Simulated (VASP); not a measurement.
# GaP: GW quasiparticle gap

Aim: the quasiparticle gap of GaP, and what it costs to get it. The cell is of the zinc-blende type, one of the forms listed for this formula. The start is a cell from a database of measured crystal structures.

Calculated with VASP 6.6.1; PBE; plane waves and PAW (Ga_d_GW, P_GW), in the first sound run; inputs show where later runs differ.

Most raw output is cut from this account.

### Step 1. Set-up

The structure is cubic, space group F-43m (No. 216). The conventional cell has a = 5.451 Å, b = 5.451 Å, c = 5.451 Å, α = 90.00°, β = 90.00°, γ = 90.00°. Ga has 4 P at 2.36 Å nearest. Nearest to P lie 4 Ga at 2.36 Å. Farther neighbours are not listed.

Structure file:

```cif
data_structure
_symmetry_space_group_name_H-M 'P 1'
_symmetry_Int_Tables_number 1
_cell_length_a 3.8541
_cell_length_b 3.8541
_cell_length_c 3.8541
_cell_angle_alpha 60.000
_cell_angle_beta 60.000
_cell_angle_gamma 60.000
_cell_volume 40.48
loop_
_atom_site_label
_atom_site_type_symbol
_atom_site_fract_x
_atom_site_fract_y
_atom_site_fract_z
_atom_site_occupancy
Ga1 Ga 0.00000 0.00000 0.00000 1
P2 P 0.25000 0.25000 0.25000 1
```

### Step 2. Empty bands

The next step needs empty bands that the ground-state run didn't converge, so the Hamiltonian is diagonalised exactly for NBANDS bands, in a single step. LOPTICS writes the k-derivatives of the orbitals (WAVEDER), which give the long-wavelength limit of the screening.

INCAR reads:

```
SYSTEM = GaP
PREC = Accurate
ENCUT = 430
ISMEAR = 0
SIGMA = 0.01
LREAL = .FALSE.
GGA = PE
NBANDS = 96
ALGO = Exact
NELM = 1
LWAVE = .TRUE.
LCHARG = .FALSE.
LOPTICS = .TRUE.
NEDOS = 1000
CSHIFT = 0.1
```

POSCAR reads:

```
GaP
1.0
    0.0000000000      2.7252500000      2.7252500000
    2.7252500000      0.0000000000      2.7252500000
    2.7252500000      2.7252500000      0.0000000000
Ga P
1 1
Direct
    0.0000000000      0.0000000000      0.0000000000
    0.2500000000      0.2500000000      0.2500000000
```

KPOINTS reads:

```
Automatic mesh
0
Gamma
6 6 6
0 0 0
```

Potentials, in the order of the species: Ga_d_GW and P_GW (PBE family, release 64).

Launch:

```
$ mpirun -np 8 vasp_std
```

The job ended after 4.6 s (8 MPI ranks of Intel Xeon 6975P-C (Granite Rapids), shared host; peak memory 1.2 GiB; 26 s of CPU time).

The gap is read on the k-mesh alone, so it is an upper bound where the band edges lie off the mesh.

Numbers from this step:

| Property | Result |
| --- | --- |
| gap on the k-mesh | 1.647 eV |
| least direct gap on the k-mesh | 1.821 eV |

WAVECAR now holds 96 bands for 18 electrons. Its independent-particle dielectric tensor has xx, yy, zz = 13.3, 13.3, 13.3 on this mesh, which isn't tested for convergence in mesh or bands and lacks local fields.

### Step 3. G0W0, ENCUTGW 100, bands in the sums 96

This step: G0W0 on PBE; plane waves and PAW (Ga_d_GW, P_GW) (VASP 6.6.1).

G0W0 keeps orbitals and screening fixed and shifts each of the lowest NBANDSGW levels once.

INCAR reads:

```
SYSTEM = GaP
PREC = Accurate
ENCUT = 430
ISMEAR = 0
SIGMA = 0.01
LREAL = .FALSE.
GGA = PE
NBANDS = 96
ALGO = EVGW0
NELMGW = 1
ENCUTGW = 100
NOMEGA = 48
PRECFOCK = Fast
NBANDSGW = 24
LWAVE = .FALSE.
LCHARG = .FALSE.
```

POSCAR is that of step 2.

KPOINTS is that of step 2.

Launch:

```
$ mpirun -np 8 vasp_std
```

It took 67 s on 8 MPI ranks; peak memory 1.9 GiB.

Numbers from this step:

* quasiparticle gap on the mesh: 2.085 eV
* smallest direct quasiparticle gap on the mesh: 2.742 eV
* gap of the starting orbitals on the mesh: 1.647 eV

GW takes the gap from 1.647 to 2.085 eV. Spin-orbit coupling is left out. The value holds for 96 bands, ENCUTGW = 100 eV and this mesh, and isn't shown to be converged in them.

### Step 4. Empty bands

This step: PBE; plane waves and PAW (Ga_d_GW, P_GW) (VASP 6.6.1).

The empty bands are made again, for the run that follows.

INCAR reads:

```
SYSTEM = GaP
PREC = Accurate
ENCUT = 430
ISMEAR = 0
SIGMA = 0.01
LREAL = .FALSE.
GGA = PE
NBANDS = 160
ALGO = Exact
NELM = 1
LWAVE = .TRUE.
LCHARG = .FALSE.
LOPTICS = .TRUE.
NEDOS = 1000
CSHIFT = 0.1
```

POSCAR is that of step 3.

KPOINTS is that of step 3.

Launch:

```
$ mpirun -np 8 vasp_std
```

It took 4.8 s on 8 MPI ranks; peak memory 1.2 GiB.

WAVECAR now holds 160 bands for 18 electrons.

### Step 5. G0W0, ENCUTGW 140, bands in the sums 160

This step: G0W0 on PBE; plane waves and PAW (Ga_d_GW, P_GW) (VASP 6.6.1).

ENCUTGW rises to 140 eV and the bands with it, to about the number of plane waves under that cutoff.

INCAR reads:

```
SYSTEM = GaP
PREC = Accurate
ENCUT = 430
ISMEAR = 0
SIGMA = 0.01
LREAL = .FALSE.
GGA = PE
NBANDS = 160
ALGO = EVGW0
NELMGW = 1
ENCUTGW = 140
NOMEGA = 48
PRECFOCK = Fast
NBANDSGW = 24
LWAVE = .FALSE.
LCHARG = .FALSE.
```

POSCAR is that of step 4.

KPOINTS is that of step 4.

Launch:

```
$ mpirun -np 8 vasp_std
```

Elapsed: 1.8 min, on 8 MPI ranks; peak memory 2.4 GiB.

The gap is now 2.162 eV, +77 meV against the GW run before. Spin-orbit coupling is left out.

### Step 6. Empty bands

This step: PBE; plane waves and PAW (Ga_d_GW, P_GW) (VASP 6.6.1).

INCAR reads:

```
SYSTEM = GaP
PREC = Accurate
ENCUT = 430
ISMEAR = 0
SIGMA = 0.01
LREAL = .FALSE.
GGA = PE
NBANDS = 224
ALGO = Exact
NELM = 1
LWAVE = .TRUE.
LCHARG = .FALSE.
LOPTICS = .TRUE.
NEDOS = 1000
CSHIFT = 0.1
```

POSCAR is that of step 5.

KPOINTS is that of step 5.

Launch:

```
$ mpirun -np 8 vasp_std
```

It took 5 s on 8 MPI ranks; peak memory 1.3 GiB; 29 s of CPU time.

WAVECAR now holds 224 bands for 18 electrons.

### Step 7. G0W0, ENCUTGW 180, bands in the sums 224

This step: G0W0 on PBE; plane waves and PAW (Ga_d_GW, P_GW) (VASP 6.6.1).

ENCUTGW rises to 180 eV and the bands with it, to about the number of plane waves under that cutoff.

INCAR reads:

```
SYSTEM = GaP
PREC = Accurate
ENCUT = 430
ISMEAR = 0
SIGMA = 0.01
LREAL = .FALSE.
GGA = PE
NBANDS = 224
ALGO = EVGW0
NELMGW = 1
ENCUTGW = 180
NOMEGA = 48
PRECFOCK = Fast
NBANDSGW = 24
LWAVE = .FALSE.
LCHARG = .FALSE.
```

POSCAR is that of step 6.

KPOINTS is that of step 6.

Launch:

```
$ mpirun -np 8 vasp_std
```

It took 2.7 min on 8 MPI ranks; peak memory 2.8 GiB; 17 min of CPU time.

The gap is now 2.206 eV, +44 meV against the GW run before. Spin-orbit coupling is left out.

### Step 8. Empty bands

This step: PBE; plane waves and PAW (Ga_d_GW, P_GW) (VASP 6.6.1).

INCAR reads:

```
SYSTEM = GaP
PREC = Accurate
ENCUT = 430
ISMEAR = 0
SIGMA = 0.01
LREAL = .FALSE.
GGA = PE
NBANDS = 304
ALGO = Exact
NELM = 1
LWAVE = .TRUE.
LCHARG = .FALSE.
LOPTICS = .TRUE.
NEDOS = 1000
CSHIFT = 0.1
```

POSCAR is that of step 7.

KPOINTS is that of step 7.

Launch:

```
$ mpirun -np 8 vasp_std
```

It took 5 s on 8 MPI ranks; peak memory 1.3 GiB.

WAVECAR now holds 304 bands for 18 electrons.

### Step 9. G0W0, ENCUTGW 220, bands in the sums 304

This step: G0W0 on PBE; plane waves and PAW (Ga_d_GW, P_GW) (VASP 6.6.1).

ENCUTGW rises to 220 eV and the bands with it, to about the number of plane waves under that cutoff.

INCAR reads:

```
SYSTEM = GaP
PREC = Accurate
ENCUT = 430
ISMEAR = 0
SIGMA = 0.01
LREAL = .FALSE.
GGA = PE
NBANDS = 304
ALGO = EVGW0
NELMGW = 1
ENCUTGW = 220
NOMEGA = 48
PRECFOCK = Fast
NBANDSGW = 24
LWAVE = .FALSE.
LCHARG = .FALSE.
```

POSCAR is that of step 8.

KPOINTS is that of step 8.

Launch:

```
$ mpirun -np 8 vasp_std
```

The job ended after 4.2 min (8 MPI ranks; peak memory 3.5 GiB).

The gap is now 2.233 eV, +27 meV against the GW run before. Spin-orbit coupling is left out.

### Step 10. G0W0, one more run, ENCUTGW 140, bands in the sums 304

This run repeats the step with a slip in the input.

INCAR: that of step 9 with these lines changed.

```diff
@@ -10,3 +10,3 @@
 NELMGW = 1
-ENCUTGW = 220
+ENCUTGW = 140
 NOMEGA = 48
```

POSCAR is that of step 9.

KPOINTS is that of step 9.

Launch:

```
$ mpirun -np 8 vasp_std
```

Run time: 2.7 min. Hardware: 8 MPI ranks; peak memory 2.9 GiB.

The run converged, but on settings that are not sound, so its numbers are not to be trusted.

The fault in the input: no orbitals file. 

### Step 11. Summary

This step: GW series: G0W0 on PBE; plane waves and PAW (VASP 6.6.1).

Derived from the runs above.

Numbers from this step:

- gap extrapolated to a complete basis: 2.305 eV
- direct gap extrapolated to a complete basis: 2.697 eV

Cost is wall time times ranks on a shared host, with the step that makes the empty bands. GW runs:

| level | bands | ENCUTGW (eV) | NOMEGA | k mesh | starting gap (eV) | quasiparticle gap (eV) | direct gap (eV) | cost (core minutes) |
| --- | --- | --- | --- | --- | --- | --- | --- | --- |
| G0W0 | 96 | 100 | 48 | 6x6x6 | 1.647 | 2.085 | 2.742 | 9.55 |
| G0W0 | 160 | 140 | 48 | 6x6x6 | 1.647 | 2.162 | 2.731 | 14.77 |
| G0W0 | 224 | 180 | 48 | 6x6x6 | 1.647 | 2.206 | 2.719 | 22.4 |
| G0W0 | 304 | 220 | 48 | 6x6x6 | 1.647 | 2.233 | 2.715 | 33.88 |

### Step 12. What came out

```yaml
g0w0_on_pbe_304_bands_encutgw_220_ev_nomega_48_mesh_6x6x6: 1.647 → 2.233 eV
g0w0_on_pbe_96_bands_encutgw_100_ev_nomega_48_mesh_6x6x6: 1.647 → 2.085 eV
gap_at_a_complete_basis_linear_in_encutgw_minus_3_over_2: 2.30 eV
```

**Reading.** G0W0 gives a quasiparticle gap of 2.233 eV on the mesh, 0.59 eV over the PBE gap on the same mesh. The steps of the series move the gap by +77, +44, +27 meV; the last costs 1.5 times the one before. The last step lies within a tolerance of 30 meV, picked for this account, and the last two together move the gap by +71 meV. Extrapolated from the last three points to a complete basis, the gap is 2.30 eV, +72 meV from the dearest run. The extrapolation removes the error of the response basis alone, at this mesh, ENCUT and data set. In Ga_d_GW the d shell is in the valence without all the semicore s and p states of the same shell; those stay frozen in the core, and how far that moves the GW gap wasn't tested here. Spin-orbit coupling is left out; with Ga in the cell it can split or shift band edges, by an amount that depends on which atoms form them and isn't tested here. Not tabulated here, as repeats of values shown or as unfit to read for their mesh, reference level or band range: eps2 curves (empty bands); eps1 curves and static values (empty bands); gaps (empty bands). The run with no orbitals file isn't used: without WAVECAR the step has no orbitals to correct. It gave -57.341 eV for the quasiparticle gap on the mesh, against 2.085 eV in the first run without the slip.

[Lines on the potential files, build, host, timing and source positions are cut from VASP's logs without a mark.]

[Logs are printed without paths, hosts, clocks, repeated set-up lines and the standing remarks that a program may print on its own settings, such as how far it seeks lower states.]

[Hosts, paths, dates, database ids (printed as entryN), source tags and the programs' standing remarks are cut or masked in the printed files.]

[Pressures printed for these runs are not shown converged in the cutoff: they can be off by several GPa and have the wrong sign.]

[In band tables of VASP the shares of atoms and orbitals are scaled to a sum of 1 inside the atoms' spheres.]
